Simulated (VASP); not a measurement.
# ZnCdO2 (P3m1) in VASP: a series of runs, part 6 of 7

VASP 6.6.1.

## 80. Equation of state, LDA, 14.23 Å³/atom

Contents of INCAR:

```
ADDGRID = F
ALGO = Normal
EDIFF = 1E-6
ENCUT = 300
GGA = CA
ISIF = 2
ISMEAR = 0
LASPH = T
LCHARG = F
LREAL = F
LWAVE = F
NELM = 100
PREC = Accurate
SIGMA = 0.05
```

Contents of KPOINTS:

```
k-points
0
Gamma
  7 7 4
```

Contents of POSCAR:

```
ZnCdO2
1.0
    3.4116166057      0.0000000000      0.0000000000
   -1.7058083028      2.9545466485      0.0000000000
    0.0000000000      0.0000000000      5.6476331102
Cd Zn O
1 1 2
Direct
    0.6666666667      0.3333333333      0.4904410000
    0.0000000000      0.0000000000      0.9969370000
    0.0000000000      0.0000000000      0.6506320000
    0.6666666667      0.3333333333      0.0979910000
```

Started as:

```console
> cat potpaw_LDA.64/Cd/POTCAR potpaw_LDA.64/Zn/POTCAR potpaw_LDA.64/O_s/POTCAR > POTCAR
> mpirun -np 1 vasp_std > vasp.out
```

Run time: 27 s. Hardware: 1 thread of AMD EPYC 7R43 (Zen 3), shared host; peak memory 0.1 GiB.

These settings aren't checked as converged: the numbers below hold their error.

What came out:

```yaml
Free_energy: -19.4856 eV
Largest_force: 0.099 eV/Å
Band_gap_on_the_k_mesh: none (metal or under the smearing width)
```

Caveat: the cutoff is under 1.25 times the usual one of these potentials, so pressure, stress and relaxed cells hold a basis-set (Pulay) error.

## 81. Equation of state, LDA, 15.11 Å³/atom

INCAR is that of step 80.

KPOINTS is that of step 80.

Contents of POSCAR:

```
ZnCdO2
1.0
    3.4805567273      0.0000000000      0.0000000000
   -1.7402783637      3.0142505452      0.0000000000
    0.0000000000      0.0000000000      5.7617574561
Cd Zn O
1 1 2
Direct
    0.6666666667      0.3333333333      0.4904410000
    0.0000000000      0.0000000000      0.9969370000
    0.0000000000      0.0000000000      0.6506320000
    0.6666666667      0.3333333333      0.0979910000
```

Potentials or basis: VASP PAW LDA potentials, release 64 (Cd, Zn, O_s).

Started as:

```console
> cat potpaw_LDA.64/Cd/POTCAR potpaw_LDA.64/Zn/POTCAR potpaw_LDA.64/O_s/POTCAR > POTCAR
> mpirun -np 1 vasp_std > vasp.out
```

Run time: 26 s. Hardware: 1 thread of AMD EPYC 7R43 (Zen 3), shared host; peak memory 0.1 GiB.

The run converged, but some of its settings lie outside the range that counts as converged, so its numbers aren't taken as properties of the crystal.

What came out:

| Quantity | Value |
| --- | --- |
| Free energy | -19.2785 eV |
| Largest force | 0.235 eV/Å |
| Band gap on the k mesh | none (metal or under the smearing width) |

Caveat: the cutoff is under 1.25 times the usual one of these potentials, so pressure, stress and relaxed cells hold a basis-set (Pulay) error.

## 82. Equation of state, LDA, 14.23 Å³/atom

Changes to INCAR since step 81:

```diff
@@ -3,3 +3,3 @@
 EDIFF = 1E-6
-ENCUT = 300
+ENCUT = 350
 GGA = CA
```

KPOINTS is that of step 81.

Contents of POSCAR:

```
ZnCdO2
1.0
    3.4116166057      0.0000000000      0.0000000000
   -1.7058083028      2.9545466485      0.0000000000
    0.0000000000      0.0000000000      5.6476331102
Cd Zn O
1 1 2
Direct
    0.6666666667      0.3333333333      0.4904410000
    0.0000000000      0.0000000000      0.9969370000
    0.0000000000      0.0000000000      0.6506320000
    0.6666666667      0.3333333333      0.0979910000
```

Started as:

```console
> cat potpaw_LDA.64/Cd/POTCAR potpaw_LDA.64/Zn/POTCAR potpaw_LDA.64/O_s/POTCAR > POTCAR
> mpirun -np 1 vasp_std > vasp.out
```

Wall time 47 s (1 thread of AMD EPYC 7R43 (Zen 3), shared host); peak memory 0.1 GiB.

The run converged, but some of its settings lie outside the range that counts as converged, so its numbers aren't taken as properties of the crystal.

What came out:

```yaml
Free_energy: -19.4758 eV
Pressure: -7.2 GPa
Largest_force: 0.093 eV/Å
Band_gap_on_the_k_mesh: none (metal or under the smearing width)
```

Caveat: the cutoff is under 1.25 times the usual one of these potentials, so pressure, stress and relaxed cells hold a basis-set (Pulay) error.

## 83. Equation of state, LDA, 15.11 Å³/atom

INCAR is that of step 82.

KPOINTS is that of step 82.

Contents of POSCAR:

```
ZnCdO2
1.0
    3.4805567273      0.0000000000      0.0000000000
   -1.7402783637      3.0142505452      0.0000000000
    0.0000000000      0.0000000000      5.7617574561
Cd Zn O
1 1 2
Direct
    0.6666666667      0.3333333333      0.4904410000
    0.0000000000      0.0000000000      0.9969370000
    0.0000000000      0.0000000000      0.6506320000
    0.6666666667      0.3333333333      0.0979910000
```

Started as:

```console
> cat potpaw_LDA.64/Cd/POTCAR potpaw_LDA.64/Zn/POTCAR potpaw_LDA.64/O_s/POTCAR > POTCAR
> mpirun -np 1 vasp_std > vasp.out
```

Wall time 44 s (1 thread of AMD EPYC 7R43 (Zen 3), shared host); peak memory 0.11 GiB.

The run converged, but some of its settings lie outside the range that counts as converged, so its numbers aren't taken as properties of the crystal.

What came out:

* Free energy: -19.2700 eV
* Pressure: -12.7 GPa
* Largest force: 0.237 eV/Å
* Band gap on the k mesh: none (metal or under the smearing width)

Caveat: the cutoff is under 1.25 times the usual one of these potentials, so pressure, stress and relaxed cells hold a basis-set (Pulay) error.

## 84. Equation of state, LDA, 14.23 Å³/atom

Changes to INCAR since step 83:

```diff
@@ -3,3 +3,3 @@
 EDIFF = 1E-6
-ENCUT = 350
+ENCUT = 400
 GGA = CA
```

KPOINTS is that of step 83.

Contents of POSCAR:

```
ZnCdO2
1.0
    3.4116166057      0.0000000000      0.0000000000
   -1.7058083028      2.9545466485      0.0000000000
    0.0000000000      0.0000000000      5.6476331102
Cd Zn O
1 1 2
Direct
    0.6666666667      0.3333333333      0.4904410000
    0.0000000000      0.0000000000      0.9969370000
    0.0000000000      0.0000000000      0.6506320000
    0.6666666667      0.3333333333      0.0979910000
```

Potentials or basis: VASP PAW LDA potentials, release 64 (Cd, Zn, O_s).

Started as:

```console
> cat potpaw_LDA.64/Cd/POTCAR potpaw_LDA.64/Zn/POTCAR potpaw_LDA.64/O_s/POTCAR > POTCAR
> mpirun -np 1 vasp_std > vasp.out
```

Wall time 50 s (1 thread of AMD EPYC 7R43 (Zen 3), shared host); peak memory 0.11 GiB.

The run converged, but some of its settings lie outside the range that counts as converged, so its numbers aren't taken as properties of the crystal.

Results:

```yaml
Free_energy: -19.4825 eV
Pressure: -7.3 GPa
Largest_force: 0.097 eV/Å
Band_gap_on_the_k_mesh: none (metal or under the smearing width)
```

## 85. Equation of state, LDA, 15.11 Å³/atom

INCAR is that of step 84.

KPOINTS is that of step 84.

Contents of POSCAR:

```
ZnCdO2
1.0
    3.4805567273      0.0000000000      0.0000000000
   -1.7402783637      3.0142505452      0.0000000000
    0.0000000000      0.0000000000      5.7617574561
Cd Zn O
1 1 2
Direct
    0.6666666667      0.3333333333      0.4904410000
    0.0000000000      0.0000000000      0.9969370000
    0.0000000000      0.0000000000      0.6506320000
    0.6666666667      0.3333333333      0.0979910000
```

Started as:

```console
> cat potpaw_LDA.64/Cd/POTCAR potpaw_LDA.64/Zn/POTCAR potpaw_LDA.64/O_s/POTCAR > POTCAR
> mpirun -np 1 vasp_std > vasp.out
```

It took 48 s on 1 thread of AMD EPYC 7R43 (Zen 3), shared host; peak memory 0.12 GiB.

The run converged, but some of its settings lie outside the range that counts as converged, so its numbers aren't taken as properties of the crystal.

Results:

```yaml
Free_energy: -19.2767 eV
Pressure: -12.8 GPa
Largest_force: 0.237 eV/Å
Band_gap_on_the_k_mesh: none (metal or under the smearing width)
```

## 86. Equation of state, LDA, 14.23 Å³/atom

Changes to INCAR since step 85:

```diff
@@ -6,3 +6,3 @@
 ISIF = 2
-ISMEAR = 0
+ISMEAR = -5
 LASPH = T
```

KPOINTS is that of step 85.

Contents of POSCAR:

```
ZnCdO2
1.0
    3.4116166057      0.0000000000      0.0000000000
   -1.7058083028      2.9545466485      0.0000000000
    0.0000000000      0.0000000000      5.6476331102
Cd Zn O
1 1 2
Direct
    0.6666666667      0.3333333333      0.4904410000
    0.0000000000      0.0000000000      0.9969370000
    0.0000000000      0.0000000000      0.6506320000
    0.6666666667      0.3333333333      0.0979910000
```

Started as:

```console
> cat potpaw_LDA.64/Cd/POTCAR potpaw_LDA.64/Zn/POTCAR potpaw_LDA.64/O_s/POTCAR > POTCAR
> mpirun -np 1 vasp_std > vasp.out
```

Run time: 55 s. Hardware: 1 thread of AMD EPYC 7R43 (Zen 3), shared host; peak memory 0.11 GiB.

These settings aren't checked as converged: the numbers below hold their error.

Results:

| Quantity | Value |
| --- | --- |
| Free energy | -19.4822 eV |
| Pressure | -7.3 GPa |
| Largest force | 0.095 eV/Å |
| Band gap on the k mesh | none (metal or under the smearing width) |

Caveat: tetrahedron occupations give inexact forces and stress in metals.

## 87. Equation of state, LDA, 15.11 Å³/atom

INCAR is that of step 86.

KPOINTS is that of step 86.

Contents of POSCAR:

```
ZnCdO2
1.0
    3.4805567273      0.0000000000      0.0000000000
   -1.7402783637      3.0142505452      0.0000000000
    0.0000000000      0.0000000000      5.7617574561
Cd Zn O
1 1 2
Direct
    0.6666666667      0.3333333333      0.4904410000
    0.0000000000      0.0000000000      0.9969370000
    0.0000000000      0.0000000000      0.6506320000
    0.6666666667      0.3333333333      0.0979910000
```

Potentials or basis: VASP PAW LDA potentials, release 64 (Cd, Zn, O_s).

Started as:

```console
> cat potpaw_LDA.64/Cd/POTCAR potpaw_LDA.64/Zn/POTCAR potpaw_LDA.64/O_s/POTCAR > POTCAR
> mpirun -np 1 vasp_std > vasp.out
```

Wall time 61 s (1 thread of AMD EPYC 7R43 (Zen 3), shared host); peak memory 0.12 GiB.

The run converged, but some of its settings lie outside the range that counts as converged, so its numbers aren't taken as properties of the crystal.

Results:

```
Free energy            : -19.2764 eV
Pressure               : -12.7 GPa
Largest force          : 0.237 eV/Å
Band gap on the k mesh : none (metal or under the smearing width)
```

Caveat: tetrahedron occupations give inexact forces and stress in metals.

## 88. Equation of state, LDA, 14.23 Å³/atom

Changes to INCAR since step 87:

```diff
@@ -6,3 +6,3 @@
 ISIF = 2
-ISMEAR = -5
+ISMEAR = 0
 LASPH = T
```

Contents of KPOINTS:

```
k-points
0
Gamma
  8 8 4
```

Contents of POSCAR:

```
ZnCdO2
1.0
    3.4116166057      0.0000000000      0.0000000000
   -1.7058083028      2.9545466485      0.0000000000
    0.0000000000      0.0000000000      5.6476331102
Cd Zn O
1 1 2
Direct
    0.6666666667      0.3333333333      0.4904410000
    0.0000000000      0.0000000000      0.9969370000
    0.0000000000      0.0000000000      0.6506320000
    0.6666666667      0.3333333333      0.0979910000
```

Started as:

```console
> cat potpaw_LDA.64/Cd/POTCAR potpaw_LDA.64/Zn/POTCAR potpaw_LDA.64/O_s/POTCAR > POTCAR
> mpirun -np 1 vasp_std > vasp.out
```

It took 52 s on 1 thread of AMD EPYC 7R43 (Zen 3), shared host; peak memory 0.12 GiB.

The run converged, but some of its settings lie outside the range that counts as converged, so its numbers aren't taken as properties of the crystal.

Results:

* Free energy: -19.4837 eV
* Pressure: -7.3 GPa
* Largest force: 0.098 eV/Å
* Band gap on the k mesh: none (metal or under the smearing width)

## 89. Equation of state, LDA, 15.11 Å³/atom

INCAR is that of step 88.

KPOINTS is that of step 88.

Contents of POSCAR:

```
ZnCdO2
1.0
    3.4805567273      0.0000000000      0.0000000000
   -1.7402783637      3.0142505452      0.0000000000
    0.0000000000      0.0000000000      5.7617574561
Cd Zn O
1 1 2
Direct
    0.6666666667      0.3333333333      0.4904410000
    0.0000000000      0.0000000000      0.9969370000
    0.0000000000      0.0000000000      0.6506320000
    0.6666666667      0.3333333333      0.0979910000
```

Started as:

```console
> cat potpaw_LDA.64/Cd/POTCAR potpaw_LDA.64/Zn/POTCAR potpaw_LDA.64/O_s/POTCAR > POTCAR
> mpirun -np 1 vasp_std > vasp.out
```

It took 54 s on 1 thread of AMD EPYC 7R43 (Zen 3), shared host; peak memory 0.12 GiB.

These settings aren't checked as converged: the numbers below hold their error.

Results:

```
Free energy            : -19.2774 eV
Pressure               : -12.8 GPa
Largest force          : 0.239 eV/Å
Band gap on the k mesh : none (metal or under the smearing width)
```

## 90. Equation of state, LDA, 14.23 Å³/atom

Changes to INCAR since step 89:

```diff
@@ -3,3 +3,3 @@
 EDIFF = 1E-6
-ENCUT = 400
+ENCUT = 500
 GGA = CA
```

Contents of KPOINTS:

```
k-points
0
Gamma
  7 7 4
```

Contents of POSCAR:

```
ZnCdO2
1.0
    3.4116166057      0.0000000000      0.0000000000
   -1.7058083028      2.9545466485      0.0000000000
    0.0000000000      0.0000000000      5.6476331102
Cd Zn O
1 1 2
Direct
    0.6666666667      0.3333333333      0.4904410000
    0.0000000000      0.0000000000      0.9969370000
    0.0000000000      0.0000000000      0.6506320000
    0.6666666667      0.3333333333      0.0979910000
```

Potentials or basis: VASP PAW LDA potentials, release 64 (Cd, Zn, O_s).

Started as:

```console
> cat potpaw_LDA.64/Cd/POTCAR potpaw_LDA.64/Zn/POTCAR potpaw_LDA.64/O_s/POTCAR > POTCAR
> mpirun -np 1 vasp_std > vasp.out
```

Run time: 60 s. Hardware: 1 thread of AMD EPYC 7R43 (Zen 3), shared host; peak memory 0.14 GiB.

The run converged, but some of its settings lie outside the range that counts as converged, so its numbers aren't taken as properties of the crystal.

Results:

```yaml
Free_energy: -19.4948 eV
Pressure: -6.8 GPa
Largest_force: 0.099 eV/Å
Band_gap_on_the_k_mesh: none (metal or under the smearing width)
```

## 91. Equation of state, LDA, 15.11 Å³/atom

INCAR is that of step 90.

KPOINTS is that of step 90.

Contents of POSCAR:

```
ZnCdO2
1.0
    3.4805567273      0.0000000000      0.0000000000
   -1.7402783637      3.0142505452      0.0000000000
    0.0000000000      0.0000000000      5.7617574561
Cd Zn O
1 1 2
Direct
    0.6666666667      0.3333333333      0.4904410000
    0.0000000000      0.0000000000      0.9969370000
    0.0000000000      0.0000000000      0.6506320000
    0.6666666667      0.3333333333      0.0979910000
```

Started as:

```console
> cat potpaw_LDA.64/Cd/POTCAR potpaw_LDA.64/Zn/POTCAR potpaw_LDA.64/O_s/POTCAR > POTCAR
> mpirun -np 1 vasp_std > vasp.out
```

Run time: 68 s. Hardware: 1 thread of AMD EPYC 7R43 (Zen 3), shared host; peak memory 0.14 GiB.

The run converged, but some of its settings lie outside the range that counts as converged, so its numbers aren't taken as properties of the crystal.

Results:

| Item | Value |
| --- | --- |
| Free energy | -19.2881 eV |
| Pressure | -12.3 GPa |
| Largest force | 0.242 eV/Å |
| Band gap on the k mesh | none (metal or under the smearing width) |

## 92. Equation of state, LDA, 14.23 Å³/atom

Changes to INCAR since step 91:

```diff
@@ -12,3 +12,3 @@
 NELM = 100
-PREC = Accurate
+PREC = Low
 SIGMA = 0.05
```

KPOINTS is that of step 91.

Contents of POSCAR:

```
ZnCdO2
1.0
    3.4116166057      0.0000000000      0.0000000000
   -1.7058083028      2.9545466485      0.0000000000
    0.0000000000      0.0000000000      5.6476331102
Cd Zn O
1 1 2
Direct
    0.6666666667      0.3333333333      0.4904410000
    0.0000000000      0.0000000000      0.9969370000
    0.0000000000      0.0000000000      0.6506320000
    0.6666666667      0.3333333333      0.0979910000
```

Started as:

```console
> cat potpaw_LDA.64/Cd/POTCAR potpaw_LDA.64/Zn/POTCAR potpaw_LDA.64/O_s/POTCAR > POTCAR
> mpirun -np 1 vasp_std > vasp.out
```

Run time: 38 s. Hardware: 1 thread of AMD EPYC 7R43 (Zen 3), shared host; peak memory 0.1 GiB.

These settings aren't checked as converged: the numbers below hold their error.

What came out:

- Free energy: -19.4954 eV
- Pressure: -6.8 GPa
- Largest force: 0.117 eV/Å
- Band gap on the k mesh: none (metal or under the smearing width)

## 93. Equation of state, LDA, 15.11 Å³/atom

INCAR is that of step 92.

KPOINTS is that of step 92.

Contents of POSCAR:

```
ZnCdO2
1.0
    3.4805567273      0.0000000000      0.0000000000
   -1.7402783637      3.0142505452      0.0000000000
    0.0000000000      0.0000000000      5.7617574561
Cd Zn O
1 1 2
Direct
    0.6666666667      0.3333333333      0.4904410000
    0.0000000000      0.0000000000      0.9969370000
    0.0000000000      0.0000000000      0.6506320000
    0.6666666667      0.3333333333      0.0979910000
```

Potentials or basis: VASP PAW LDA potentials, release 64 (Cd, Zn, O_s).

Started as:

```console
> cat potpaw_LDA.64/Cd/POTCAR potpaw_LDA.64/Zn/POTCAR potpaw_LDA.64/O_s/POTCAR > POTCAR
> mpirun -np 1 vasp_std > vasp.out
```

Run time: 39 s. Hardware: 1 thread of AMD EPYC 7R43 (Zen 3), shared host; peak memory 0.1 GiB.

The run converged, but some of its settings lie outside the range that counts as converged, so its numbers aren't taken as properties of the crystal.

What came out:

```yaml
Free_energy: -19.2892 eV
Pressure: -12.3 GPa
Largest_force: 0.273 eV/Å
Band_gap_on_the_k_mesh: none (metal or under the smearing width)
```

## 94. Equation of state, LDA, 14.23 Å³/atom

Changes to INCAR since step 93:

```diff
@@ -12,3 +12,3 @@
 NELM = 100
-PREC = Low
+PREC = Normal
 SIGMA = 0.05
```

KPOINTS is that of step 93.

Contents of POSCAR:

```
ZnCdO2
1.0
    3.4116166057      0.0000000000      0.0000000000
   -1.7058083028      2.9545466485      0.0000000000
    0.0000000000      0.0000000000      5.6476331102
Cd Zn O
1 1 2
Direct
    0.6666666667      0.3333333333      0.4904410000
    0.0000000000      0.0000000000      0.9969370000
    0.0000000000      0.0000000000      0.6506320000
    0.6666666667      0.3333333333      0.0979910000
```

Started as:

```console
> cat potpaw_LDA.64/Cd/POTCAR potpaw_LDA.64/Zn/POTCAR potpaw_LDA.64/O_s/POTCAR > POTCAR
> mpirun -np 1 vasp_std > vasp.out
```

Wall time 33 s (1 thread of AMD EPYC 7R43 (Zen 3), shared host); peak memory 0.11 GiB.

These settings aren't checked as converged: the numbers below hold their error.

What came out:

```yaml
Free_energy: -19.4947 eV
Pressure: -6.8 GPa
Largest_force: 0.105 eV/Å
Band_gap_on_the_k_mesh: none (metal or under the smearing width)
```

## 95. Equation of state, LDA, 15.11 Å³/atom

INCAR is that of step 94.

KPOINTS is that of step 94.

Contents of POSCAR:

```
ZnCdO2
1.0
    3.4805567273      0.0000000000      0.0000000000
   -1.7402783637      3.0142505452      0.0000000000
    0.0000000000      0.0000000000      5.7617574561
Cd Zn O
1 1 2
Direct
    0.6666666667      0.3333333333      0.4904410000
    0.0000000000      0.0000000000      0.9969370000
    0.0000000000      0.0000000000      0.6506320000
    0.6666666667      0.3333333333      0.0979910000
```

Started as:

```console
> cat potpaw_LDA.64/Cd/POTCAR potpaw_LDA.64/Zn/POTCAR potpaw_LDA.64/O_s/POTCAR > POTCAR
> mpirun -np 1 vasp_std > vasp.out
```

Wall time 30 s (1 thread of AMD EPYC 7R43 (Zen 3), shared host); peak memory 0.11 GiB.

These settings aren't checked as converged: the numbers below hold their error.

What came out:

```
Free energy            : -19.2881 eV
Pressure               : -12.3 GPa
Largest force          : 0.241 eV/Å
Band gap on the k mesh : none (metal or under the smearing width)
```

## 96. Equation of state, LDA, 14.23 Å³/atom

Changes to INCAR since step 95:

```diff
@@ -9,6 +9,6 @@
 LCHARG = F
-LREAL = F
+LREAL = Auto
 LWAVE = F
 NELM = 100
-PREC = Normal
+PREC = Accurate
 SIGMA = 0.05
```

KPOINTS is that of step 95.

Contents of POSCAR:

```
ZnCdO2
1.0
    3.4116166057      0.0000000000      0.0000000000
   -1.7058083028      2.9545466485      0.0000000000
    0.0000000000      0.0000000000      5.6476331102
Cd Zn O
1 1 2
Direct
    0.6666666667      0.3333333333      0.4904410000
    0.0000000000      0.0000000000      0.9969370000
    0.0000000000      0.0000000000      0.6506320000
    0.6666666667      0.3333333333      0.0979910000
```

Potentials or basis: VASP PAW LDA potentials, release 64 (Cd, Zn, O_s).

Started as:

```console
> cat potpaw_LDA.64/Cd/POTCAR potpaw_LDA.64/Zn/POTCAR potpaw_LDA.64/O_s/POTCAR > POTCAR
> mpirun -np 1 vasp_std > vasp.out
```

Run time: 79 s. Hardware: 1 thread of AMD EPYC 7R43 (Zen 3), shared host; peak memory 0.14 GiB.

The run converged, but some of its settings lie outside the range that counts as converged, so its numbers aren't taken as properties of the crystal.

Results:

```
Free energy            : -19.4961 eV
Pressure               : -6.8 GPa
Largest force          : 0.100 eV/Å
Band gap on the k mesh : none (metal or under the smearing width)
```

## 97. Equation of state, LDA, 15.11 Å³/atom

INCAR is that of step 96.

KPOINTS is that of step 96.

Contents of POSCAR:

```
ZnCdO2
1.0
    3.4805567273      0.0000000000      0.0000000000
   -1.7402783637      3.0142505452      0.0000000000
    0.0000000000      0.0000000000      5.7617574561
Cd Zn O
1 1 2
Direct
    0.6666666667      0.3333333333      0.4904410000
    0.0000000000      0.0000000000      0.9969370000
    0.0000000000      0.0000000000      0.6506320000
    0.6666666667      0.3333333333      0.0979910000
```

Started as:

```console
> cat potpaw_LDA.64/Cd/POTCAR potpaw_LDA.64/Zn/POTCAR potpaw_LDA.64/O_s/POTCAR > POTCAR
> mpirun -np 1 vasp_std > vasp.out
```

Wall time 82 s (1 thread of AMD EPYC 7R43 (Zen 3), shared host); peak memory 0.13 GiB.

These settings aren't checked as converged: the numbers below hold their error.

What came out:

- Free energy: -19.2893 eV
- Pressure: -12.3 GPa
- Largest force: 0.241 eV/Å
- Band gap on the k mesh: none (metal or under the smearing width)

(Part 6 of 7 ends here.)
